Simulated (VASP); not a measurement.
# NaAlO3 (Pm-3m) in VASP: a series of runs, part 2 of 2

VASP 6.6.1.

### Step 3. Single point, PBEsol

This run uses another cell than the first one, of 10.02 Å³/atom, 1.029 times its volume.

File INCAR:

```
  ALGO = Normal
  EDIFF = 1E-6
  ENCUT = 520
  GGA = PS
  ISIF = 2
  ISMEAR = -1
  LASPH = True
  LCHARG = False
  LREAL = False
  LWAVE = False
  NBANDS = 22
  NELM = 100
  PREC = Accurate
  SIGMA = 0.1
```

File KPOINTS:

```
k-points
0
Gamma
  6 6 6
```

File POSCAR:

```
NaAlO3
1.0
    3.6864124385      0.0000000000      0.0000000000
    0.0000000000      3.6864124385      0.0000000000
    0.0000000000      0.0000000000      3.6864124385
Na Al O
1 1 3
Direct
    0.0000000000      0.0000000000      0.0000000000
    0.5000000000      0.5000000000      0.5000000000
    0.5000000000      0.5000000000      0.0000000000
    0.5000000000      0.0000000000      0.5000000000
    0.0000000000      0.5000000000      0.5000000000
```

Potentials or basis: VASP PAW PBE potentials, release 64 (Na_pv, Al, O).

Launch:

```sh
cat potpaw_PBE.64/Na_pv/POTCAR potpaw_PBE.64/Al/POTCAR potpaw_PBE.64/O/POTCAR > POTCAR
mpirun -np 1 vasp_std > vasp.out
```

OUTCAR:

```text
EDIFF = 1E-6
   ENCUT = 520
   GGA = PS
   ISIF = 2
   ISMEAR = -1
   LASPH = True
   LREAL = False
   NELM = 100
   PREC = Accurate

 ion  position               nearest neighbor table
   1  0.000  0.000  0.000-
   2  0.500  0.500  0.500-   3 1.84   4 1.84   5 1.84   3 1.84   4 1.84   5 1.84
   3  0.500  0.500  0.000-   2 1.84   2 1.84
   4  0.500  0.000  0.500-   2 1.84   2 1.84
   5  0.000  0.500  0.500-   2 1.84   2 1.84
[... 696 lines left out ...]
  Direction    XX          YY          ZZ          XY          YZ          ZX
  --------------------------------------------------------------------------------------
  -------------------------------------------------------------------------------------
  Total        0.7250851      0.7250851      0.7250851      0.0000000      0.0000000     -0.0000000
  in kB       23.1893068     23.1893068     23.1893068      0.0000000      0.0000000     -0.0000000
  external PRESSURE =      23.1893068 kB  Pullay stress =       0.0000000 kB

 VOLUME and BASIS-vectors are now :
 -----------------------------------------------------------------------------
  energy-cutoff  :      520.00
  volume of cell :       50.10
      direct lattice vectors                 reciprocal lattice vectors
     3.686412439  0.000000000  0.000000000     0.271266446  0.000000000  0.000000000
     0.000000000  3.686412439  0.000000000     0.000000000  0.271266446  0.000000000
     0.000000000  0.000000000  3.686412439     0.000000000  0.000000000  0.271266446

 POSITION                                       TOTAL-FORCE (eV/Angst)
 -----------------------------------------------------------------------------------
      0.00000      0.00000      0.00000         0.000000      0.000000      0.000000
      1.84321      1.84321      1.84321         0.000000      0.000000      0.000000
      1.84321      1.84321      0.00000         0.000000      0.000000      0.000000
      1.84321      0.00000      1.84321         0.000000      0.000000      0.000000
      0.00000      1.84321      1.84321         0.000000      0.000000      0.000000
 -----------------------------------------------------------------------------------
    total drift:                                0.000000      0.000000      0.000000

  FREE ENERGIE OF THE ION-ELECTRON SYSTEM (eV)
  ---------------------------------------------------
  free  energy   TOTEN  =       -29.7666423783 eV

  energy  without entropy=      -29.6230263503  energy(sigma->0) =      -29.69483436
```

OSZICAR:

```text
N       E                     dE             d eps       ncg     rms          rms(c)
DAV:   1     0.228313988657E+03    0.22831E+03   -0.14649E+04   904   0.140E+03
DAV:   2    -0.144971123096E+02   -0.24281E+03   -0.23062E+03  1060   0.379E+02
DAV:   3    -0.311384999635E+02   -0.16641E+02   -0.16287E+02  1054   0.970E+01
DAV:   4    -0.314289043041E+02   -0.29040E+00   -0.28997E+00  1106   0.137E+01
DAV:   5    -0.314342246629E+02   -0.53204E-02   -0.53200E-02  1056   0.184E+00    0.781E+00
DAV:   6    -0.298682196692E+02    0.15660E+01   -0.38304E+00  1120   0.238E+01    0.311E+00
DAV:   7    -0.297932355533E+02    0.74984E-01   -0.34125E-01  1162   0.431E+00    0.165E+00
DAV:   8    -0.297678998540E+02    0.25336E-01   -0.53108E-02  1226   0.229E+00    0.270E-01
DAV:   9    -0.297668913914E+02    0.10085E-02   -0.11221E-02  1234   0.822E-01    0.164E-01
DAV:  10    -0.297666458782E+02    0.24551E-03   -0.97591E-04   952   0.244E-01    0.221E-02
DAV:  11    -0.297666416723E+02    0.42059E-05   -0.61854E-05  1082   0.666E-02    0.803E-03
DAV:  12    -0.297666423783E+02   -0.70602E-06   -0.17685E-06   962   0.139E-02
   1 F= -.29766642E+02 E0= -.29694834E+02  d E =-.143616E+00
```

Run time: 12 s. Hardware: 1 thread of Intel Xeon Platinum 8375C at 2.90GHz (Ice Lake), shared host; peak memory 0.16 GiB.

Results:

```yaml
Free_energy: -29.7666 eV
Pressure: 2.3 GPa
Band_gap_on_the_k_mesh: none (metal or under the smearing width)
```

Levels at points of the mesh, in eV from the Fermi level:
| k point | band 11 | band 12 | band 13 | band 14 | band 15 | band 16 | band 17 | band 18 |
| --- | --- | --- | --- | --- | --- | --- | --- | --- |
| (0.00, 0.00, 0.00) | -0.48 | -0.48 | -0.07 | -0.07 | -0.07 | 6.92 | 9.76 | 12.80 |
| (0.50, 0.00, 0.00) | -1.37 | -1.37 | -0.97 | -0.23 | -0.23 | 10.22 | 10.36 | 12.57 |
| (0.50, 0.50, 0.00) | -1.53 | -1.36 | -1.36 | -1.31 | 0.75 | 11.50 | 12.27 | 12.27 |
| (0.50, 0.50, 0.50) | -1.29 | -1.29 | 0.77 | 0.77 | 0.77 | 9.53 | 12.11 | 12.11 |

Caveat: the PAW data sets were made with another functional, which shifts forces and pressure a little.

### Step 4. Single point, PBEsol

This run uses another cell than the first one, of 10.30 Å³/atom, 1.058 times its volume.

File INCAR:

```
ALGO     = Normal         # electronic algorithm
EDIFF    = 1E-6           # SCF threshold, eV
ENCUT    = 520            # plane-wave cutoff, eV
GGA      = PS             # functional
ISIF     = 2              # what is computed and relaxed
ISMEAR   = -1             # smearing method
LASPH    = T              # aspherical terms in the spheres
LCHARG   = F              # write CHGCAR
LREAL    = F              # projectors in reciprocal space
LWAVE    = F              # write WAVECAR
NBANDS   = 22             # bands
NELM     = 100            # most SCF steps
PREC     = Accurate       # precision mode
SIGMA    = 0.1            # smearing width, eV
```

KPOINTS is that of step 3.

Edit POSCAR of step 3 so:

```diff
@@ -2,5 +2,5 @@
 1.0
-    3.6864124385      0.0000000000      0.0000000000
-    0.0000000000      3.6864124385      0.0000000000
-    0.0000000000      0.0000000000      3.6864124385
+    3.7207066166      0.0000000000      0.0000000000
+    0.0000000000      3.7207066166      0.0000000000
+    0.0000000000      0.0000000000      3.7207066166
 Na Al O
```

Launch:

```sh
cat potpaw_PBE.64/Na_pv/POTCAR potpaw_PBE.64/Al/POTCAR potpaw_PBE.64/O/POTCAR > POTCAR
mpirun -np 1 vasp_std > vasp.out
```

Wall time 14 s (1 thread of Intel Xeon Platinum 8375C at 2.90GHz (Ice Lake), shared host); peak memory 0.16 GiB.

The run converged. Its results:

| Item | Value |
| --- | --- |
| Free energy | -29.7709 eV |
| Pressure | -1.6 GPa |
| Band gap on the k mesh | none (metal or under the smearing width) |

Levels at points of the mesh, in eV from the Fermi level:
```tsv
k point	band 10	band 11	band 12	band 13	band 14	band 15	band 16	band 17	band 18	band 19
(0.00, 0.00, 0.00)	-0.47	-0.47	-0.47	-0.08	-0.08	-0.08	6.72	9.38	12.70	12.70
(0.50, 0.00, 0.00)	-2.26	-1.32	-1.32	-0.93	-0.23	-0.23	10.00	10.10	12.21	14.62
(0.50, 0.50, 0.00)	-1.49	-1.49	-1.30	-1.30	-1.29	0.72	11.27	12.00	12.00	13.60
(0.50, 0.50, 0.50)	-3.40	-1.27	-1.27	0.74	0.74	0.74	9.42	11.83	11.83	11.83
```

Caveat: the PAW data sets were made with another functional, which shifts forces and pressure a little.

### Step 5. Summary

| cell | gap on the mesh (eV) | pressure (GPa) |
| --- | --- | --- |
| Pm-3m, 9.74 Å³/atom | none | 6.8 |
| Pm-3m, 10.02 Å³/atom | none | 2.3 |
| Pm-3m, 10.3 Å³/atom | none | -1.6 |

Alike in all rows: task single point; level PBEsol; potentials or basis VASP PAW PBE potentials, release 64 (Na_pv, Al, O); no spin polarisation; k mesh 6 × 6 × 6; cutoff (eV) 520; smearing fermi-dirac 0.1 eV.

Every run on the cell as given and a fine mesh finds a metal.

Caveats: the PAW data sets were made with another functional, which shifts forces and pressure a little.

Absolute energies hang on the potentials; compare differences alone.
